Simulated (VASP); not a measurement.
# Ba3CaTa2O9 (P-3m1) in VASP: electric field gradients with r2SCAN

Aim: the electric field gradients of Ba3CaTa2O9 with r2SCAN.

All numbers are computed with VASP 6.6.1; they aren't measurements. Logs are shortened: lines on timing, memory, paths and dates and some standing lists are left out, and cuts for length are marked.

**1. The cell of the first run**

The structure is trigonal, space group P-3m1 (No. 164). The conventional cell has a = 5.973 Å, b = 5.973 Å, c = 7.368 Å, α = 90.00°, β = 90.00°, γ = 120.00°. Within 3.9 Å of Ba (site symmetry 3m) lie 12 O at 2.99 to 3.07 Å and 5 Ta at 3.65 to 3.69 Å and 3 Ca at 3.66 Å. Ba (site symmetry -3m) has 12 O at 2.95 to 2.99 Å and 6 Ta at 3.66 Å and 2 Ca at 3.68 Å within 3.9 Å. Within 3.0 Å of Ca (site symmetry -3m) lie 6 O at 2.29 Å. Within 2.6 Å of Ta (site symmetry 3m) lie 6 O at 1.94 to 2.12 Å. Within 2.6 Å of O (site symmetry m) lie 1 Ta at 1.94 Å and 1 Ca at 2.29 Å. Within 2.8 Å of O (site symmetry 2/m) lie 2 Ta at 2.12 Å.

**2. Electric field gradients, r2SCAN**

POSCAR reads:

```
Ba3CaTa2O9
1.0
    5.9732578516      0.0000000000      0.0000000000
   -2.9866289258      5.1729930428      0.0000000000
    0.0000000000      0.0000000000      7.3680460000
Ba Ca Ta O
3 1 2 9
Direct
    0.6666666667      0.3333333333      0.3323230000
    0.3333333333      0.6666666667      0.6676770000
    0.0000000000      0.0000000000      0.0000000000
    0.0000000000      0.0000000000      0.5000000000
    0.6666666667      0.3333333333      0.8316890000
    0.3333333333      0.6666666667      0.1683110000
    0.1772480000      0.8227520000      0.3131700000
    0.8227520000      0.1772480000      0.6868300000
    0.5000000000      0.5000000000      0.0000000000
    0.0000000000      0.5000000000      0.0000000000
    0.6455040000      0.8227520000      0.3131700000
    0.3544960000      0.1772480000      0.6868300000
    0.1772480000      0.3544960000      0.3131700000
    0.8227520000      0.6455040000      0.6868300000
    0.5000000000      0.0000000000      0.0000000000
```

INCAR.step1 reads:

```
ALGO = Normal
EDIFF = 1E-4
ENCUT = 520
GGA = PE
ISMEAR = -1
LASPH = T
LCHARG = F
LREAL = Auto
LWAVE = T
NBANDS = 71
NELM = 100
PREC = Accurate
SIGMA = 0.02
```

INCAR.step2 reads:

```
ALGO = Normal
EDIFF = 1E-8
ENCUT = 520
ISIF = 2
ISMEAR = -1
ISTART = 1
LASPH = T
LCHARG = F
LEFG = T
LMIXTAU = T
LREAL = Auto
LWAVE = F
METAGGA = R2SCAN
NBANDS = 71
NELM = 100
PREC = Accurate
SIGMA = 0.02
```

KPOINTS reads:

```
k-points
0
Gamma
  5 5 4
```

Potentials or basis: VASP PAW PBE potentials, release 64 (Ba_sv, Ca_sv, Ta_pv, O).

Launch:

```bash
$ cat potpaw_PBE.64/Ba_sv/POTCAR potpaw_PBE.64/Ca_sv/POTCAR potpaw_PBE.64/Ta_pv/POTCAR potpaw_PBE.64/O/POTCAR > POTCAR
$ cp INCAR.step1 INCAR
$ mpirun -np 1 vasp_std > vasp.out
$ cp INCAR.step2 INCAR
$ mpirun -np 1 vasp_std > vasp.out
```

OUTCAR:

```text
EDIFF = 1E-8
   ENCUT = 520
   ISIF = 2
   ISMEAR = -1
   ISTART = 1
   LASPH = T
   LREAL = Auto
   METAGGA = R2SCAN
   NELM = 100
   PREC = Accurate

 ion  position               nearest neighbor table
   1  0.667  0.333  0.332-  11 2.99  13 2.99   7 2.99   7 2.99  11 2.99  13 2.99  15 2.99  10 2.99
                             9 2.99   8 3.07  14 3.07  12 3.07   6 3.65   6 3.65   6 3.65   4 3.66
   2  0.333  0.667  0.668-  12 2.99  14 2.99   8 2.99   8 2.99  12 2.99  14 2.99  15 2.99  10 2.99
                             9 2.99   7 3.07  13 3.07  11 3.07   5 3.65   5 3.65   5 3.65   4 3.66
   3  0.000  0.000  0.000-  13 2.95  14 2.95  11 2.95  12 2.95   7 2.95   8 2.95   9 2.99  10 2.99
                            10 2.99   9 2.99  15 2.99  15 2.99   5 3.66   6 3.66   5 3.66   6 3.66
   4  0.000  0.000  0.500-  13 2.29  14 2.29  11 2.29  12 2.29   7 2.29   8 2.29   1 3.66   2 3.66
                             2 3.66   1 3.66   1 3.66   2 3.66   3 3.68   3 3.68
   5  0.667  0.333  0.832-   8 1.94  14 1.94  12 1.94  15 2.12  10 2.12   9 2.12   2 3.65   2 3.65
                             2 3.65   3 3.66   3 3.66   3 3.66   1 3.68   1 3.69
   6  0.333  0.667  0.168-   7 1.94  13 1.94  11 1.94  15 2.12  10 2.12   9 2.12   1 3.65   1 3.65
                             1 3.65   3 3.66   3 3.66   3 3.66   2 3.68   2 3.69
   7  0.177  0.823  0.313-   6 1.94   4 2.29   3 2.95   1 2.99   1 2.99   2 3.07
   8  0.823  0.177  0.687-   5 1.94   4 2.29   3 2.95   2 2.99   2 2.99   1 3.07
   9  0.500  0.500  0.000-   5 2.12   6 2.12   3 2.99   3 2.99   1 2.99   2 2.99
  10  0.000  0.500  0.000-   5 2.12   6 2.12   3 2.99   3 2.99   1 2.99   2 2.99
  11  0.646  0.823  0.313-   6 1.94   4 2.29   3 2.95   1 2.99   1 2.99   2 3.07
  12  0.354  0.177  0.687-   5 1.94   4 2.29   3 2.95   2 2.99   2 2.99   1 3.07
  13  0.177  0.354  0.313-   6 1.94   4 2.29   3 2.95   1 2.99   1 2.99   2 3.07
  14  0.823  0.646  0.687-   5 1.94   4 2.29   3 2.95   2 2.99   2 2.99   1 3.07
  15  0.500  0.000  0.000-   5 2.12   6 2.12   3 2.99   3 2.99   1 2.99   2 2.99

  LATTYP: Found a hexagonal cell.
 ALAT       =     5.9732578516
 C/A-ratio  =     1.2335054309

  Lattice vectors:

 A1 = (   5.9732578516,   0.0000000000,   0.0000000000)
 A2 = (  -2.9866289258,   5.1729930428,   0.0000000000)
 A3 = (   0.0000000000,   0.0000000000,   7.3680460000)

Analysis of symmetry for initial positions (statically):
=====================================================================
 Subroutine PRICEL returns:
 Original cell was already a primitive cell.

 Routine SETGRP: Setting up the symmetry group for a
 hexagonal supercell.

 Subroutine GETGRP returns: Found 12 space group operations
 (whereof 12 operations were pure point group operations)
 out of a pool of 24 trial point group operations.

[... 1456 lines left out ...]
     -1.39851      4.25609      2.30745         0.268913     -0.155257     -0.200909
      4.38514      0.91690      5.06060        -0.268913      0.155257      0.200909
      1.49331      2.58650      0.00000         0.000000      0.000000      0.000000
     -1.49331      2.58650      0.00000         0.000000      0.000000      0.000000
      1.39851      4.25609      2.30745        -0.268913     -0.155257     -0.200909
      1.58812      0.91690      5.06060         0.268913      0.155257      0.200909
      0.00000      1.83381      2.30745        -0.000000      0.310514     -0.200909
      2.98663      3.33919      5.06060         0.000000     -0.310514      0.200909
      2.98663      0.00000      0.00000         0.000000      0.000000      0.000000
 -----------------------------------------------------------------------------------
    total drift:                               -0.000000      0.000000      0.000000

  FREE ENERGIE OF THE ION-ELECTRON SYSTEM (eV)
  ---------------------------------------------------
  free  energy   TOTEN  =      -287.1078762233 eV

  energy  without entropy=     -287.1078762233  energy(sigma->0) =     -287.10787622

 Electric field gradients (V/A^2)
---------------------------------------------------------------------
 ion       V_xx      V_yy      V_zz      V_xy      V_xz      V_yz
---------------------------------------------------------------------
   1      -3.183    -3.183     6.366    -0.000     0.000    -0.000
   2      -3.183    -3.183     6.366    -0.000     0.000    -0.000
   3      -1.026    -1.027     2.053    -0.001    -0.000     0.000
   4       5.797     5.798   -11.595     0.000    -0.000     0.000
   5     -18.453   -18.453    36.906    -0.000    -0.000     0.000
   6     -18.453   -18.453    36.906    -0.000    -0.000     0.000
   7      -5.357     1.483     3.874     5.924     4.936    -2.850
   8      -5.357     1.483     3.874     5.924     4.936    -2.850
   9      13.075    -4.611    -8.464   -15.317    -7.698     4.445
  10      13.075    -4.611    -8.464    15.322     7.698     4.445
  11      -5.357     1.483     3.874    -5.916    -4.936    -2.850
  12      -5.357     1.483     3.874    -5.916    -4.936    -2.850
  13       4.896    -8.770     3.874     0.004     0.000     5.699
  14       4.896    -8.770     3.874     0.004     0.000     5.699
  15     -13.459    21.923    -8.464     0.003     0.000    -8.889
---------------------------------------------------------------------

 Electric field gradients after diagonalization (V/A^2)
 (convention: |V_zz| > |V_xx| > |V_yy|)
----------------------------------------------------------------------
 ion       V_xx      V_yy      V_zz     asymmetry (V_yy - V_xx)/ V_zz
----------------------------------------------------------------------
   1      -3.183    -3.182     6.366       0.000
   2      -3.183    -3.182     6.366       0.000
   3      -1.028    -1.026     2.053       0.001
   4       5.798     5.797   -11.595       0.000
   5     -18.453   -18.453    36.906       0.000
   6     -18.453   -18.453    36.906       0.000
   7       6.062     4.903   -10.966       0.106
   8       6.062     4.903   -10.966       0.106
   9     -13.454   -10.874    24.328       0.106
  10     -13.459   -10.874    24.332       0.106
  11       6.063     4.896   -10.960       0.106
  12       6.063     4.896   -10.960       0.106
  13       6.063     4.896   -10.960       0.106
  14       6.063     4.896   -10.960       0.106
  15     -13.459   -10.874    24.332       0.106
----------------------------------------------------------------------

           NMR quadrupolar parameters

 Cq : quadrupolar parameter    Cq=e*Q*V_zz/h
 eta: asymmetry parameters     (V_yy - V_xx)/ V_zz
 Q  : nuclear electric quadrupole moment in mb (millibarn)
----------------------------------------------------------------------
 ion       Cq(MHz)       eta       Q (mb)
----------------------------------------------------------------------
   1       0.015       0.000       1.000
   2       0.015       0.000       1.000
   3       0.005       0.001       1.000
   4      -0.028       0.000       1.000
   5       0.089       0.000       1.000
   6       0.089       0.000       1.000
   7      -0.027       0.106       1.000
   8      -0.027       0.106       1.000
   9       0.059       0.106       1.000
  10       0.059       0.106       1.000
  11      -0.027       0.106       1.000
  12      -0.027       0.106       1.000
  13      -0.027       0.106       1.000
  14      -0.027       0.106       1.000
  15       0.059       0.106       1.000
----------------------------------------------------------------------
```

Run time: 26 min. Hardware: 1 thread of Intel Xeon Platinum 8488C (Sapphire Rapids), shared host; peak memory 0.48 GiB.

What came out:

```yaml
Free_energy: -287.1079 eV
Pressure: -3.4 GPa
Largest_force: 0.370 eV/Å
Band_gap_on_the_k_mesh: 3.69 eV, indirect (least direct gap 3.83 eV)
```

Forces in eV/Å, atoms in the order of the input:
```
Ba   0.000  0.000 -0.011
Ba   0.000  0.000  0.011
Ba   0.000  0.000  0.000
Ca   0.000  0.000  0.000
Ta   0.000  0.000 -0.279
Ta   0.000  0.000  0.279
O    0.269 -0.155 -0.201
O   -0.269  0.155  0.201
O    0.000  0.000  0.000
O    0.000  0.000  0.000
O   -0.269 -0.155 -0.201
O    0.269  0.155  0.201
O    0.000  0.311 -0.201
O    0.000 -0.311  0.201
O    0.000  0.000  0.000
```

Electric field gradients, principal values (V/Å²):
```tsv
atom	least	middle	greatest (by size)
1 Ba	-3.182	-3.183	6.366
2 Ba	-3.182	-3.183	6.366
3 Ba	-1.026	-1.028	2.053
4 Ca	5.797	5.798	-11.595
5 Ta	-18.453	-18.453	36.906
6 Ta	-18.453	-18.453	36.906
7 O	4.903	6.062	-10.966
8 O	4.903	6.062	-10.966
9 O	-10.874	-13.454	24.328
10 O	-10.874	-13.459	24.332
11 O	4.896	6.063	-10.960
12 O	4.896	6.063	-10.960
13 O	4.896	6.063	-10.960
14 O	4.896	6.063	-10.960
15 O	-10.874	-13.459	24.332
```

Caveat: without QUAD_EFG the Cq values of the log hold for a quadrupole moment of 1 mb, not for the nuclei; the PAW data sets were made with another functional, which shifts forces and pressure a little; spin-orbit coupling is left out, which moves the levels of the heavy elements. r2SCAN opens gaps a little over a GGA but as a rule still falls short of measured ones.
